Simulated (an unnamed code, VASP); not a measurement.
## AlH3 (Pnnm (measured, COD) AlH3, size series): VASP beside the unnamed code

One calculation is typed for both programs; each brings its own data sets. How far apart do they land? Of the first pair: The structure shown is the start of the unnamed-code relaxation below; VASP solves that cell, so the two are compared at the walk's first step.

Main program and level: unnamed code; plane waves, with VASP 6.6.1 beside it; PBEsol.

**1. Starting point**

The cell holds 192 atoms: 48 Al and 144 H. Cell: a = 10.761 Å, b = 14.711 Å, c = 11.550 Å, α = 90.0°, β = 90.0°, γ = 90.0°. It derives from AlH3 (Pnnm (measured, COD)), repeated 2×2×2. As first built, before any earlier steps moved the atoms or strained the cell (in the runner's words): Pnnm (measured, COD) AlH3 (cell 5.381, 7.356, 5.775, 90, 90, 90), 2 x 2 x 2 conventional cells; ideal positions.

**2. The unnamed code: relaxation, PBEsol**

The unnamed code runs on its default PAW (the set named soft_2) files.

The two programs are compared at the cell with which this relaxation starts, whose forces are those of its first step.

Contents of input.yaml:

```yaml
crystal:
  lattice:
    - [10.7612, 0.0, 0.0]
    - [0.0, 14.711, 0.0]
    - [0.0, 0.0, 11.5502]
  atoms:
    - { symbol: Al, position: [0.0, 0.0, 0.25] }
    - { symbol: Al, position: [0.25, 0.25, 0.0] }
    - { symbol: Al, position: [0.39371, 0.04243, 0.0] }
    - { symbol: Al, position: [0.10629, 0.45757, 0.0] }
    - { symbol: Al, position: [0.35629, 0.29243, 0.25] }
    - { symbol: Al, position: [0.14371, 0.20757, 0.25] }
    - { symbol: H, position: [0.0, 0.25, 0.25] }
    - { symbol: H, position: [0.25, 0.0, 0.0] }
    - { symbol: H, position: [0.3811, 0.03885, 0.1544] }
    - { symbol: H, position: [0.1189, 0.46115, 0.1544] }
    - { symbol: H, position: [0.3689, 0.28885, 0.0956] }
    - { symbol: H, position: [0.1311, 0.21115, 0.0956] }
    - { symbol: H, position: [0.1189, 0.46115, 0.3456] }
    - { symbol: H, position: [0.3811, 0.03885, 0.3456] }
    - { symbol: H, position: [0.1311, 0.21115, 0.4044] }
    - { symbol: H, position: [0.3689, 0.28885, 0.4044] }
    - { symbol: H, position: [0.0468, 0.0651, 0.0] }
    - { symbol: H, position: [0.4532, 0.4349, 0.0] }
    - { symbol: H, position: [0.2032, 0.3151, 0.25] }
    - { symbol: H, position: [0.2968, 0.1849, 0.25] }
    - { symbol: H, position: [0.3125, 0.13875, 0.0] }
    - { symbol: H, position: [0.1875, 0.36125, 0.0] }
    - { symbol: H, position: [0.4375, 0.38875, 0.25] }
    - { symbol: H, position: [0.0625, 0.11125, 0.25] }
    - { symbol: Al, position: [0.0, 0.0, 0.75] }
    - { symbol: Al, position: [0.25, 0.25, 0.5] }
    - { symbol: Al, position: [0.39371, 0.04243, 0.5] }
    - { symbol: Al, position: [0.10629, 0.45757, 0.5] }
    - { symbol: Al, position: [0.35629, 0.29243, 0.75] }
    - { symbol: Al, position: [0.14371, 0.20757, 0.75] }
[... 156 atom lines left out ...]
    - { symbol: H, position: [0.7032, 0.8151, 0.75] }
    - { symbol: H, position: [0.7968, 0.6849, 0.75] }
    - { symbol: H, position: [0.8125, 0.63875, 0.5] }
    - { symbol: H, position: [0.6875, 0.86125, 0.5] }
    - { symbol: H, position: [0.9375, 0.88875, 0.75] }
    - { symbol: H, position: [0.5625, 0.61125, 0.75] }
kpoints:
  mp_grid: { grid: [1, 1, 1] }
hamiltonian:
  xc: pbesol
scf:
  occupations: { method: fermi_dirac, width: 0.025 }
output:
  forces: true
relax:
  f_tol: 0.05
  max_steps: 150
  cell: {}
```

Run with:

```console
$ dft run input.yaml --threads 4 --pin off --max-ram 8192MiB --backend cpu --events-out ev --progress --plain --runs-dir out
```

Numbers of over 12 decimals in the logs are rounded to 6 here.

Log:

```text
Engine: dft, x86_64-unknown-linux-gnu
Pseudopotentials: kind: paw
Pseudopotential: Al, paw, valence charge 3, recommended cutoff 420 eV (normal), Al.paw
Pseudopotential: H, paw, valence charge 1, recommended cutoff 420 eV (normal), H.paw
Functional definition: PBEsol
  exchange = pbesol_x
  correlation = pbesol_c
Crystal: 192 atoms, lattice volume = 1828.489 Å³
Basis set: ecut = 420 eV, 35725 PW (Γ), exchange–correlation on 144×200×160 points (8 copies of the dense FFT grid, shifted against one another)
Bands: 336, of which v1, the nominal top of the filled ones, is band 144 counted from 1 (143 counted from 0)
Symmetry: 64 space group operations
Space group: Pnnm (ITA 58), of the structure as read, at distance tolerance 1.2e-4 Å
k-points: 1
Non-local potential: Al, projectors of the file, l = 0: 2, l = 1: 2, l = 2: 1
Non-local potential: H, projectors of the file, l = 0: 2, l = 1: 1
PAW form: soft (Blöchl's): semilocal exchange-correlation on the pseudo side does not see the compensation charge
PAW frozen core: Al, regenerated for the run's functional, and the local potential with it (the file was generated under x = pbe(κ = 0.804, μ = 0.219515), c = pbe(β = 0.066725))
PAW one-centre angular grid: Al, 110 points (default); XC on 64 Gauss nodes
PAW one-centre angular grid: H, 110 points (default); XC on 64 Gauss nodes
Initial density: superposition of atomic densities (neutral atoms: chi_scale 0, normalization atom), corrected by the library's trained network
Initial wavefunctions: pseudopotential atomic-orbital guess
Functional: x = pbesol(κ = 0.804, μ = 0.123457), c = pbesol(β = 0.046)
SCF iter   1: F=—  HF=-27421.681100 eV  |F-HF|=—  |Δ(HF+E_count)|=         —  Δρ=7.80e-3  dr2=1.04e0  ethr=1.77e-3  ⟨swp⟩=7.0  Hψ=1685  notcnv=0  defer=79
preconditioner: auto → Resta (q_TF=auto, 2.005 Å⁻¹)  ε∞=2.9  [insulator: Δε(μ)=2.899 eV  Ē_g=10.835 eV  σ=0.025 eV  W_gap=1.00  n_scr=236 (ndim 8)  ℏωp=14.7 eV  f_vac=0.000  D(μ)=0.00/eV (n_scr^D=0)  ε∞_Penn≈2.9]
SCF iter   2: F=—  HF=-27421.388396 eV  |F-HF|=—  |Δ(HF+E_count)|=   2.93e-1  Δρ=3.31e-3  dr2=1.84e-1  ethr=3.59e-4  ⟨swp⟩=2.0  Hψ=390  notcnv=0  defer=131
SCF iter   3: F=—  HF=-27421.338342 eV  |F-HF|=—  |Δ(HF+E_count)|=   5.01e-2  Δρ=4.28e-4  dr2=3.33e-3  ethr=6.38e-5  ⟨swp⟩=2.0  Hψ=278  notcnv=0  defer=186
SCF iter   4: F=—  HF=-27421.339835 eV  |F-HF|=—  |Δ(HF+E_count)|=   1.49e-3  Δρ=7.42e-5  dr2=1.12e-4  ethr=1.15e-6  ⟨swp⟩=2.0  Hψ=253  notcnv=0  defer=186
SCF iter   5: F=—  HF=-27421.339991 eV  |F-HF|=—  |Δ(HF+E_count)|=   1.57e-4  Δρ=1.52e-5  dr2=5.94e-6  ethr=3.89e-8  ⟨swp⟩=2.0  Hψ=294  notcnv=0  defer=186
SCF iter   6: F=—  HF=-27421.337440 eV  |F-HF|=—  |Δ(HF+E_count)|=   2.55e-3  Δρ=5.57e-6  dr2=5.59e-7  ethr=2.06e-9  ⟨swp⟩=2.0  Hψ=294  notcnv=0  defer=186
SCF iter   7: F=-27421.337441 eV  HF=-27421.337441 eV  |F-HF|=3.98e-8  |Δ(HF+E_count)|=   1.87e-7  Δρ=1.15e-6  dr2=2.39e-8  ethr=3.47e-11  ⟨swp⟩=4.0  Hψ=745  notcnv=0
SCF 1 converged in 7 iterations: F = -27421.337441 eV  dr2 = 2.39e-8
  greatest PAW one-centre occupation: 0.399 electrons in one spin orbital (limit 2), on the Al atom at site 172 (counted from 0), in its partial waves of l = 0
relax step   1: F+E_penalty+E_count = -27421.33744061 eV  Δ(F+E_penalty+E_count) = +0.000e0 eV  max|allowed force component| = 8.002e-1 eV/Å  Δτ_max = 0.0000 Å  P = -0.499 GPa  Ω = 1828.489 Å³  (7 SCF iters, dr2 threshold 1.00e-7 eV, accepted)
Crystal: 192 atoms, lattice volume = 1886.000 Å³
Basis set: ecut = 420 eV, 36853 PW (Γ), exchange–correlation on 144×200×160 points (8 copies of the dense FFT grid, shifted against one another)
Initial density: handed on by an earlier stage of this run
Initial wavefunctions: those handed on with the density
iter 1 solved again at ethr=1.85e-3 eV; its pass at ethr=3.10e-3 eV (dr2=5.32e0 eV) is discarded
SCF iter   1: F=—  HF=-27428.209484 eV  |F-HF|=—  |Δ(HF+E_count)|=         —  Δρ=1.85e-2  dr2=5.34e0  ethr=1.85e-3  ⟨swp⟩=4.0  Hψ=1890  notcnv=0
preconditioner: auto → Resta (q_TF=auto, 1.995 Å⁻¹)  ε∞=2.8  [insulator: Δε(μ)=3.163 eV  Ē_g=10.849 eV  σ=0.025 eV  W_gap=1.00  n_scr=244 (ndim 8)  ℏωp=14.5 eV  f_vac=0.012  D(μ)=0.00/eV (n_scr^D=0)  ε∞_Penn≈2.8]
SCF iter   2: F=—  HF=-27426.934338 eV  |F-HF|=—  |Δ(HF+E_count)|=    1.28e0  Δρ=9.33e-3  dr2=1.32e0  ethr=1.85e-3  ⟨swp⟩=1.0  Hψ=336  notcnv=0
SCF iter   3: F=—  HF=-27426.554148 eV  |F-HF|=—  |Δ(HF+E_count)|=   3.80e-1  Δρ=3.17e-4  dr2=2.37e-3  ethr=4.60e-4  ⟨swp⟩=7.0  Hψ=765  notcnv=0
SCF iter   4: F=—  HF=-27426.552278 eV  |F-HF|=—  |Δ(HF+E_count)|=   1.87e-3  Δρ=1.09e-4  dr2=3.10e-4  ethr=8.23e-7  ⟨swp⟩=2.0  Hψ=487  notcnv=0  defer=2
SCF iter   5: F=—  HF=-27426.552728 eV  |F-HF|=—  |Δ(HF+E_count)|=   4.51e-4  Δρ=1.92e-5  dr2=1.13e-5  ethr=1.08e-7  ⟨swp⟩=2.0  Hψ=300  notcnv=0  defer=2
[...]
- { symbol: Al, position: [0, 0.5, 0.75] }
    - { symbol: Al, position: [0.25, 0.750000, 0.5] }
    - { symbol: Al, position: [0.394678, 0.543066, 0.5] }
    - { symbol: Al, position: [0.105322, 0.956934, 0.5] }
    - { symbol: Al, position: [0.355322, 0.793066, 0.75] }
    - { symbol: Al, position: [0.144678, 0.706934, 0.75] }
    - { symbol: H, position: [0, 0.750000, 0.75] }
    - { symbol: H, position: [0.25, 0.5, 0.5] }
    - { symbol: H, position: [0.398579, 0.543831, 0.649552] }
    - { symbol: H, position: [0.101421, 0.956169, 0.649552] }
    - { symbol: H, position: [0.351421, 0.793831, 0.600448] }
    - { symbol: H, position: [0.148579, 0.706169, 0.600448] }
    - { symbol: H, position: [0.101421, 0.956169, 0.850448] }
    - { symbol: H, position: [0.398579, 0.543831, 0.850448] }
    - { symbol: H, position: [0.148579, 0.706169, 0.899552] }
    - { symbol: H, position: [0.351421, 0.793831, 0.899552] }
    - { symbol: H, position: [0.050640, 0.570059, 0.5] }
    - { symbol: H, position: [0.449360, 0.929941, 0.5] }
    - { symbol: H, position: [0.199360, 0.820059, 0.75] }
    - { symbol: H, position: [0.300640, 0.679941, 0.75] }
    - { symbol: H, position: [0.339767, 0.651699, 0.5] }
    - { symbol: H, position: [0.160233, 0.848301, 0.5] }
    - { symbol: H, position: [0.410233, 0.901699, 0.75] }
    - { symbol: H, position: [0.089767, 0.598301, 0.75] }
    - { symbol: Al, position: [0.5, 0, 0.25] }
    - { symbol: Al, position: [0.750000, 0.25, 1.2515825670961007e-19] }
    - { symbol: Al, position: [0.894678, 0.043066, 1.2515825670961021e-19] }
    - { symbol: Al, position: [0.605322, 0.456934, 1.2515825670961e-19] }
    - { symbol: Al, position: [0.855322, 0.293066, 0.25] }
    - { symbol: Al, position: [0.644678, 0.206934, 0.25] }
    - { symbol: H, position: [0.5, 0.25, 0.25] }
    - { symbol: H, position: [0.750000, 0, 1.2515825670960995e-19] }
    - { symbol: H, position: [0.898579, 0.043831, 0.149552] }
    - { symbol: H, position: [0.601421, 0.456169, 0.149552] }
    - { symbol: H, position: [0.851421, 0.293831, 0.100448] }
    - { symbol: H, position: [0.648579, 0.206169, 0.100448] }
[...]
- { symbol: Al, position: [0.5, 0, 0.75] }
    - { symbol: Al, position: [0.750000, 0.25, 0.5] }
    - { symbol: Al, position: [0.894678, 0.043066, 0.5] }
    - { symbol: Al, position: [0.605322, 0.456934, 0.5] }
    - { symbol: Al, position: [0.855322, 0.293066, 0.75] }
    - { symbol: Al, position: [0.644678, 0.206934, 0.75] }
[...]
- { symbol: Al, position: [0.5, 0.5, 0.25] }
    - { symbol: Al, position: [0.750000, 0.750000, 1.251582567096102e-19] }
    - { symbol: Al, position: [0.894678, 0.543066, 1.2515825670961024e-19] }
    - { symbol: Al, position: [0.605322, 0.956934, 1.2515825670961029e-19] }
    - { symbol: Al, position: [0.855322, 0.793066, 0.25] }
    - { symbol: Al, position: [0.644678, 0.706934, 0.25] }
[...]
- { symbol: Al, position: [0.5, 0.5, 0.75] }
    - { symbol: Al, position: [0.750000, 0.750000, 0.5] }
    - { symbol: Al, position: [0.894678, 0.543066, 0.5] }
    - { symbol: Al, position: [0.605322, 0.956934, 0.5] }
    - { symbol: Al, position: [0.855322, 0.793066, 0.75] }
    - { symbol: Al, position: [0.644678, 0.706934, 0.75] }
[...]
- { symbol: H, position: [0.550640, 0.570059, 0.5] }
    - { symbol: H, position: [0.949360, 0.929941, 0.5] }
    - { symbol: H, position: [0.699360, 0.820059, 0.75] }
    - { symbol: H, position: [0.800640, 0.679941, 0.75] }
    - { symbol: H, position: [0.839767, 0.651699, 0.5] }
    - { symbol: H, position: [0.660233, 0.848301, 0.5] }
    - { symbol: H, position: [0.910233, 0.901699, 0.75] }
    - { symbol: H, position: [0.589767, 0.598301, 0.75] }
```

Elapsed: 25 s, on 4 threads of AMD EPYC 9R45 (Zen 5), shared host; peak memory 2 GiB.

In the SCF lines HF is the Harris–Foulkes energy and dr2 the Hartree energy of the density residual, in eV; the loop may stop once dr2 is under the threshold and the program's other checks hold. Hψ counts applications of the Hamiltonian.

**3. VASP: single point, PBEsol, start cell, pair 1**

The same cell, functional, mesh and smearing now go to VASP, with its own data sets.

Lines of VASP's logs that name or quote its potential files are left out.

Contents of INCAR:

```
SYSTEM = AlH3
PREC = Accurate
ENCUT = 400
EDIFF = 1E-06
NELM = 120
ISMEAR = -1
SIGMA = 0.025
LREAL = Auto
ALGO = Normal
GGA = PS
NBANDS = 278
LORBIT = 11
LWAVE = .FALSE.
LCHARG = .FALSE.
ISIF = 2
LASPH = .TRUE.
GGA_COMPAT = .FALSE.
EFERMI = MIDGAP
```

Contents of POSCAR:

```
AlH3
1.0
   10.7612000000      0.0000000000      0.0000000000
    0.0000000000     14.7110000000      0.0000000000
    0.0000000000      0.0000000000     11.5502000000
Al H
48 144
Direct
    0.0000000000      0.0000000000      0.2500043289
    0.2500000000      0.2500033988      0.0000000000
    0.3937107386      0.0424308341      0.0000000000
    0.1062892614      0.4575691659      0.0000000000
    0.3562892614      0.2924274353      0.2500043289
    0.1437107386      0.2075725647      0.2500043289
    0.0000000000      0.0000000000      0.7499956711
    0.2500000000      0.2500033988      0.5000000000
    0.3937107386      0.0424308341      0.5000000000
    0.1062892614      0.4575691659      0.5000000000
    0.3562892614      0.2924274353      0.7499956711
    0.1437107386      0.2075725647      0.7499956711
    0.0000000000      0.5000000000      0.2500043289
    0.2500000000      0.7499966012      0.0000000000
    0.3937107386      0.5424308341      0.0000000000
    0.1062892614      0.9575691659      0.0000000000
    0.3562892614      0.7924274353      0.2500043289
    0.1437107386      0.7075725647      0.2500043289
    0.0000000000      0.5000000000      0.7499956711
    0.2500000000      0.7499966012      0.5000000000
    0.3937107386      0.5424308341      0.5000000000
    0.1062892614      0.9575691659      0.5000000000
    0.3562892614      0.7924274353      0.7499956711
    0.1437107386      0.7075725647      0.7499956711
    0.5000000000      0.0000000000      0.2500043289
    0.7500000000      0.2500033988      0.0000000000
    0.8937107386      0.0424308341      0.0000000000
    0.6062892614      0.4575691659      0.0000000000
    0.8562892614      0.2924274353      0.2500043289
    0.6437107386      0.2075725647      0.2500043289
[... 156 atom lines left out ...]
    0.7032022451      0.8150975461      0.7499956711
    0.7967977549      0.6849024539      0.7499956711
    0.8125023232      0.6387533138      0.5000000000
    0.6874976768      0.8612466862      0.5000000000
    0.9374976768      0.8887499150      0.7499956711
    0.5625023232      0.6112500850      0.7499956711
```

Contents of KPOINTS:

```
Automatic mesh
0
Gamma
1 1 1
0 0 0
```

The projector-augmented-wave data sets are Al and H (PBE family, release 64).

Run with:

```console
$ export OMP_NUM_THREADS=4
$ mpirun -np 1 vasp_gam
```

Log:

```text
[banner, memory and clock lines left out]
running    1 mpi-ranks, on    1 nodes
[...]
Offloading initialized ...    1 GPUs detected
[...]
|                                                                             |
|               ----> ADVICE to this user running VASP <----                  |
|                                                                             |
|     You enforced a specific xc type in the INCAR file but a different       |
|     [... a line on the potential file left out ...]
|     I HOPE YOU KNOW WHAT YOU ARE DOING!                                     |
|                                                                             |

 LDA part: xc-table for (Slater+PW92), standard interpolation
 POSCAR, INCAR and KPOINTS ok, starting setup
[...]
entering main loop
       N       E                     dE             d eps       ncg     rms          rms(c)
DAV:   1     0.847795866516E+03    0.84780E+03   -0.98372E+04   556   0.723E+02
DAV:   2    -0.498840161336E+03   -0.13466E+04   -0.11361E+04   840   0.152E+02
DAV:   3    -0.690406005382E+03   -0.19157E+03   -0.18732E+03   664   0.517E+01
DAV:   4    -0.695560739257E+03   -0.51547E+01   -0.51462E+01   688   0.913E+00
[...]
DAV:  13    -0.660528655909E+03    0.43332E-04   -0.22296E-04   616   0.229E-02    0.136E-02
DAV:  14    -0.660528672554E+03   -0.16645E-04   -0.45422E-05   648   0.903E-03    0.865E-03
DAV:  15    -0.660528673443E+03   -0.88841E-06   -0.46155E-06   672   0.324E-03
   1 F= -.66052867E+03 E0= -.66052867E+03  d E =0.000000E+00
```

Hardware: 1 × NVIDIA H100 80GB HBM3 (shared with other runs) with 1 MPI rank × 4 threads of AMD EPYC 7R13 (Zen 3), shared host.

(Part 1 of 2 ends here.)

[Lines on the potential files, build, host, timing and source positions are cut from VASP's logs without a mark.]

[Logs are printed without paths, hosts, clocks, repeated set-up lines and the standing remarks that a program may print on its own settings, such as how far it seeks lower states.]

[Hosts, paths, dates, database ids (printed as entryN), source tags and the programs' standing remarks are cut or masked in the printed files.]

[VASP runs that did not converge can be left out without a line of their own.]
